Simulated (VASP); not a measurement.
# ZnAg (Pm-3m) in VASP: a series of runs, part 2 of 2

VASP 6.6.1. Earlier steps stand in the parts before.

## 4. Single point, r2SCAN

This run uses another cell than the first one, of 15.48 Å³/atom, 1.064 times its volume.

POSCAR

```
ZnAg
1.0
    3.1398011388      0.0000000000      0.0000000000
    0.0000000000      3.1398011388      0.0000000000
    0.0000000000      0.0000000000      3.1398011388
Zn Ag
1 1
Direct
    0.5000000000      0.5000000000      0.5000000000
    0.0000000000      0.0000000000      0.0000000000
```

INCAR.step1

```
SYSTEM = ZnAg
PREC = Accurate
ENCUT = 520
ISMEAR = 0
SIGMA = 0.1
LREAL = .False.
LASPH = .True.
NELM = 60
NBANDS = 18
GGA = PE
ALGO = Normal
EDIFF = 1E-4
LWAVE = .True.
LCHARG = .False.
```

INCAR.step2

```
SYSTEM = ZnAg
PREC = Accurate
ENCUT = 520
EDIFF = 1E-6
ISMEAR = 0
SIGMA = 0.1
LREAL = .False.
LASPH = .True.
NELM = 60
ALGO = Normal
ISIF = 2
LWAVE = .False.
LCHARG = .False.
METAGGA = R2SCAN
LMIXTAU = .True.
NBANDS = 18
ISTART = 1
```

KPOINTS

```
Automatic mesh
0
Gamma
  14 14 14
  0 0 0
```

Potentials or basis: VASP PAW PBE potentials, release 64 (Zn, Ag).

Launch:

```console
cat potpaw_PBE.64/Zn/POTCAR potpaw_PBE.64/Ag/POTCAR > POTCAR
cp INCAR.step1 INCAR
mpirun -np 1 vasp_std > vasp.out
cp INCAR.step2 INCAR
mpirun -np 1 vasp_std > vasp.out
```

OUTCAR:

```text
SYSTEM = ZnAg
   PREC = Accurate
   ENCUT = 520
   EDIFF = 1E-6
   ISMEAR = 0
   LREAL = .False.
   LASPH = .True.
   NELM = 60
   ISIF = 2
   METAGGA = R2SCAN
   ISTART = 1

 ion  position               nearest neighbor table
   1  0.500  0.500  0.500-   2 2.72   2 2.72   2 2.72   2 2.72   2 2.72   2 2.72   2 2.72   2 2.72

   2  0.000  0.000  0.000-   1 2.72   1 2.72   1 2.72   1 2.72   1 2.72   1 2.72   1 2.72   1 2.72

  LATTYP: Found a simple cubic cell.
 ALAT       =     3.1398011388

  Lattice vectors:

 A1 = (   3.1398011388,   0.0000000000,   0.0000000000)
[... 193 lines left out ...]
      6      -1.2757      2.00000
[... 481 lines left out ...]
      5      -1.2654      2.00000
      6      -0.5470      2.00000
[... 10 lines left out ...]
     17      21.6136      0.00000
     18      22.1245      0.00000

 [... further k-points ...]
[... 5 lines left out ...]
  --------------------------------------------------------------------------------------
  -------------------------------------------------------------------------------------
  Total        0.0444127      0.0444127      0.0444127     -0.0000000      0.0000000     -0.0000000
  in kB        2.2988531      2.2988531      2.2988531     -0.0000000      0.0000000     -0.0000000
  external PRESSURE =       2.2988531 kB  Pullay stress =       0.0000000 kB

 VOLUME and BASIS-vectors are now :
 -----------------------------------------------------------------------------
  energy-cutoff  :      520.00
  volume of cell :       30.95
      direct lattice vectors                 reciprocal lattice vectors
     3.139801139  0.000000000  0.000000000     0.318491508  0.000000000  0.000000000
     0.000000000  3.139801139  0.000000000     0.000000000  0.318491508  0.000000000
     0.000000000  0.000000000  3.139801139     0.000000000  0.000000000  0.318491508

 POSITION                                       TOTAL-FORCE (eV/Angst)
 -----------------------------------------------------------------------------------
      1.56990      1.56990      1.56990         0.000000      0.000000      0.000000
      0.00000      0.00000      0.00000         0.000000      0.000000      0.000000
 -----------------------------------------------------------------------------------
    total drift:                                0.000000      0.000000     -0.000000

  FREE ENERGIE OF THE ION-ELECTRON SYSTEM (eV)
  ---------------------------------------------------
  free  energy   TOTEN  =       -30.3244330545 eV

  energy  without entropy=      -30.3228709328  energy(sigma->0) =      -30.32365199
```

OUTCAR.step1:

```text
SYSTEM = ZnAg
   PREC = Accurate
   ENCUT = 520
   ISMEAR = 0
   LREAL = .False.
   LASPH = .True.
[... 728 lines left out ...]
      1.56990      1.56990      1.56990         0.000000      0.000000      0.000000
      0.00000      0.00000      0.00000         0.000000      0.000000      0.000000
 -----------------------------------------------------------------------------------
    total drift:                                0.000000      0.000000     -0.000000

  FREE ENERGIE OF THE ION-ELECTRON SYSTEM (eV)
  ---------------------------------------------------
  free  energy   TOTEN  =        -3.9019518255 eV

  energy  without entropy=       -3.9001439875  energy(sigma->0) =       -3.90104791
```

It took 1.7 min on 1 thread of Intel Xeon Platinum 8375C at 2.90GHz (Ice Lake), shared host; peak memory 0.2 GiB.

What came out:

```
Free energy            : -30.3244 eV
Pressure               : 0.2 GPa
Band gap on the k mesh : none (metal or under the smearing width)
```

Levels at points of the mesh, in eV from the Fermi level:
```tsv
k point	band 9	band 10	band 11	band 12	band 13	band 14	band 15	band 16
(0.00, 0.00, 0.00)	-4.67	-4.67	-4.67	5.67	5.67	5.67	11.19	11.38
(0.50, 0.00, 0.00)	-5.51	-5.46	-4.81	-2.83	11.12	11.12	11.21	12.00
(0.50, 0.50, 0.00)	-4.88	-4.30	-1.79	-1.79	1.57	2.39	11.51	13.96
(0.50, 0.50, 0.50)	-4.27	-4.27	2.06	4.27	4.27	4.27	4.86	4.86
```

Caveat: the PAW data sets were made with another functional, which shifts forces and pressure a little.

## 5. Relaxation of cell and atoms, r2SCAN

This run uses another cell than the first one, of 15.72 Å³/atom, 1.080 times its volume.

POSCAR

```
ZnAg
1.0
    3.1560000000      0.0000000000      0.0000000000
    0.0000000000      3.1560000000      0.0000000000
    0.0000000000      0.0000000000      3.1560000000
Zn Ag
1 1
Direct
    0.5000000000      0.5000000000      0.5000000000
    0.0000000000      0.0000000000      0.0000000000
```

INCAR.step1

```
  ALGO = Normal
  EDIFF = 1E-4
  ENCUT = 600
  GGA = PE
  ISMEAR = 0
  LASPH = T
  LCHARG = F
  LREAL = F
  LWAVE = T
  NELM = 100
  PREC = Accurate
  SIGMA = 0.1
```

INCAR.step2

```
  ALGO = Normal
  EDIFF = 1E-6
  EDIFFG = -0.005
  ENCUT = 600
  IBRION = 2
  ISIF = 3
  ISMEAR = 0
  ISTART = 1
  LASPH = T
  LCHARG = F
  LMIXTAU = T
  LREAL = F
  LWAVE = F
  METAGGA = R2SCAN
  NELM = 100
  NSW = 100
  PREC = Accurate
  SIGMA = 0.1
```

KPOINTS

```
k-points
0
Gamma
  14 14 14
```

Potentials or basis: VASP PAW PBE potentials, release 64 (Zn, Ag).

Launch:

```console
cat potpaw_PBE.64/Zn/POTCAR potpaw_PBE.64/Ag/POTCAR > POTCAR
cp INCAR.step1 INCAR
mpirun -np 1 vasp_std > vasp.out
cp INCAR.step2 INCAR
mpirun -np 1 vasp_std > vasp.out
```

OUTCAR:

```text
EDIFF = 1E-6
   EDIFFG = -0.005
   ENCUT = 600
   IBRION = 2
   ISIF = 3
   ISMEAR = 0
   ISTART = 1
   LASPH = T
   LREAL = F
   METAGGA = R2SCAN
   NELM = 100
   NSW = 100
   PREC = Accurate

 ion  position               nearest neighbor table
   1  0.500  0.500  0.500-   2 2.73   2 2.73   2 2.73   2 2.73   2 2.73   2 2.73   2 2.73   2 2.73

   2  0.000  0.000  0.000-   1 2.73   1 2.73   1 2.73   1 2.73   1 2.73   1 2.73   1 2.73   1 2.73

  LATTYP: Found a simple cubic cell.
 ALAT       =     3.1560000000

  Lattice vectors:

 A1 = (   3.1560000000,   0.0000000000,   0.0000000000)
 A2 = (   0.0000000000,   3.1560000000,   0.0000000000)
 A3 = (   0.0000000000,   0.0000000000,   3.1560000000)

Analysis of symmetry for initial positions (statically):
=====================================================================
 Subroutine PRICEL returns:
 Original cell was already a primitive cell.

 Routine SETGRP: Setting up the symmetry group for a
 simple cubic supercell.

 Subroutine GETGRP returns: Found 48 space group operations
 (whereof 48 operations were pure point group operations)
 out of a pool of 48 trial point group operations.

The static configuration has the point symmetry O_h .

Analysis of symmetry for dynamics (positions and initial velocities):
=====================================================================
 Subroutine PRICEL returns:
 Original cell was already a primitive cell.

 Routine SETGRP: Setting up the symmetry group for a
 simple cubic supercell.

 Subroutine GETGRP returns: Found 48 space group operations
 (whereof 48 operations were pure point group operations)
 out of a pool of 48 trial point group operations.

The dynamic configuration has the point symmetry O_h .

 Subroutine INISYM returns: Found 48 space group operations
[... 131 lines left out ...]
  energy-cutoff  :      600.00
  volume of cell :       31.43
 maximum number of plane-waves:      1070
 NGX is ok and might be reduce to    28
   NGX = 13   NGY = 13   NGZ = 13

--------------------------------------- Ionic step        1  -------------------------------------------

 number of electron      22.9999989 magnetization

 Free energy of the ion-electron system (eV)
  ---------------------------------------------------
  ext. energy  EPLUGINS =         0.00000000
  ---------------------------------------------------
  free energy    TOTEN  =       -30.32319194 eV

  energy without entropy =      -30.32151416  energy(sigma->0) =      -30.32235305

------------------------ aborting loop because EDIFF is reached ----------------------------------------

  FORCE on cell =-STRESS in cart. coord.  units (eV):
  Direction    XX          YY          ZZ          XY          YZ          ZX
  --------------------------------------------------------------------------------------
  -------------------------------------------------------------------------------------
  Total       -0.2844038     -0.2844038     -0.2844038      0.0000000      0.0000000      0.0000000
  in kB      -14.4955623    -14.4955623    -14.4955623      0.0000000      0.0000000      0.0000000
  external PRESSURE =     -14.4955623 kB  Pullay stress =       0.0000000 kB
[... 95 lines left out ...]
--------------------------------------- Ionic step        4  -------------------------------------------

 number of electron      23.0000000 magnetization

 Free energy of the ion-electron system (eV)
  ---------------------------------------------------
  ext. energy  EPLUGINS =         0.00000000
  ---------------------------------------------------
  free energy    TOTEN  =       -30.32536109 eV

  energy without entropy =      -30.32378409  energy(sigma->0) =      -30.32457259

 E-fermi :   6.4620     XC(G=0): -13.1589

 val. band max:        6.3916701030   @ k =   0.5000   0.5000   0.2143
 cond. band min:       6.4808804203   @ k =   0.4286   0.3571   0.2143
 fundamental gap:      0.0892103173
 Fermi energy:         6.4620226836

 k-point     1 :       0.0000    0.0000    0.0000
  band No.  band energies     occupation
      1      -3.5075      2.00000
      2      -1.9366      2.00000
      3      -1.9366      2.00000
      4      -1.2959      2.00000
      5      -1.2959      2.00000
      6      -1.2959      2.00000
      7       0.6024      2.00000
      8       0.6024      2.00000
      9       1.7969      2.00000
     10       1.7969      2.00000
     11       1.7969      2.00000
     12      12.1262      0.00000
     13      12.1262      0.00000
     14      12.1262      0.00000
[... 401 lines left out ...]
      2      -1.6465      2.00000
      3      -1.4419      2.00000
      4      -1.3889      2.00000
      5      -1.2859      2.00000
      6      -0.5617      2.00000
      7       0.5402      2.00000
      8       0.8224      2.00000
      9       1.2515      2.00000
     10       1.5448      2.00000
     11       1.6532      2.00000
     12       5.8293      2.00000
     13      10.7770      0.00000
     14      15.6473      0.00000
     15      16.1398      0.00000

 [... further k-points ...]
[... 5 lines left out ...]
  --------------------------------------------------------------------------------------
  -------------------------------------------------------------------------------------
  Total       -0.0095023     -0.0095023     -0.0095023     -0.0000000     -0.0000000     -0.0000000
  in kB       -0.4908479     -0.4908479     -0.4908479     -0.0000000     -0.0000000     -0.0000000
  external PRESSURE =      -0.4908479 kB  Pullay stress =       0.0000000 kB
[... 17 lines left out ...]
  FREE ENERGIE OF THE ION-ELECTRON SYSTEM (eV)
  ---------------------------------------------------
  free  energy   TOTEN  =       -30.3253610872 eV

  energy  without entropy=      -30.3237840924  energy(sigma->0) =      -30.32457259

 reached required accuracy - stopping structural energy minimisation
```

It took 5.6 min on 1 thread of Intel Xeon 6975P-C (Granite Rapids), shared host; peak memory 0.23 GiB.

Results:

* Free energy: -30.3254 eV
* Relaxed volume: 15.51 Å³/atom
* Relaxed cell: a = 3.142 Å, b = 3.142 Å, c = 3.142 Å, α = 90.00°, β = 90.00°, γ = 90.00°
* Space group after relaxing (to 0.05 Å): Pm-3m (No. 221)
* Energy gained by relaxing: 1.1 meV/atom
* Ionic steps: 4
* Pressure after relaxing: 0.0 GPa
* Band gap on the k mesh: none (metal or under the smearing width)

Step by step:
```tsv
step	energy change (eV)	largest force (eV/Å)	pressure (GPa)	volume (Å³)
1	0.0000	0.0000	-1.45	31.43
2	-0.0017	0.0000	0.90	30.79
3	-0.0022	0.0000	0.12	30.98
4	-0.0022	0.0000	-0.05	31.02
```

Final structure:
```
Zn Ag
1.0
     3.14194    0.00000    0.00000
     0.00000    3.14194    0.00000
     0.00000    0.00000    3.14194
Zn Ag
1 1
Direct
  0.50000 0.50000 0.50000
  0.00000 0.00000 0.00000
```

Levels at points of the mesh, in eV from the Fermi level:
```tsv
k point	band 10	band 11	band 12	band 13	band 14	band 15
(0.00, 0.00, 0.00)	-4.67	-4.67	5.66	5.66	5.66	11.16
(0.50, 0.00, 0.00)	-5.45	-4.80	-2.83	11.10	11.10	11.20
(0.50, 0.50, 0.00)	-4.30	-1.78	-1.78	1.56	2.38	11.50
(0.50, 0.50, 0.50)	-4.27	2.05	4.27	4.27	4.27	4.85
```

Caveat: the PAW data sets were made with another functional, which shifts forces and pressure a little.

## 6. The runs side by side

```csv
task,cell,cutoff (eV),gap on the mesh (eV),pressure (GPa)
single point,"Pm-3m, 14.55 Å³/atom",520,none,8.4
single point,"Pm-3m, 15.48 Å³/atom",520,none,0.2
relaxation of cell and atoms,relaxed,600,none,0.0
```

Alike in all rows: level r2SCAN; potentials or basis VASP PAW PBE potentials, release 64 (Zn, Ag); no spin polarisation; k mesh 14 × 14 × 14; smearing gaussian 0.1 eV.

Caveats: the PAW data sets were made with another functional, which shifts forces and pressure a little.

Absolute energies hang on the potentials; compare differences alone.
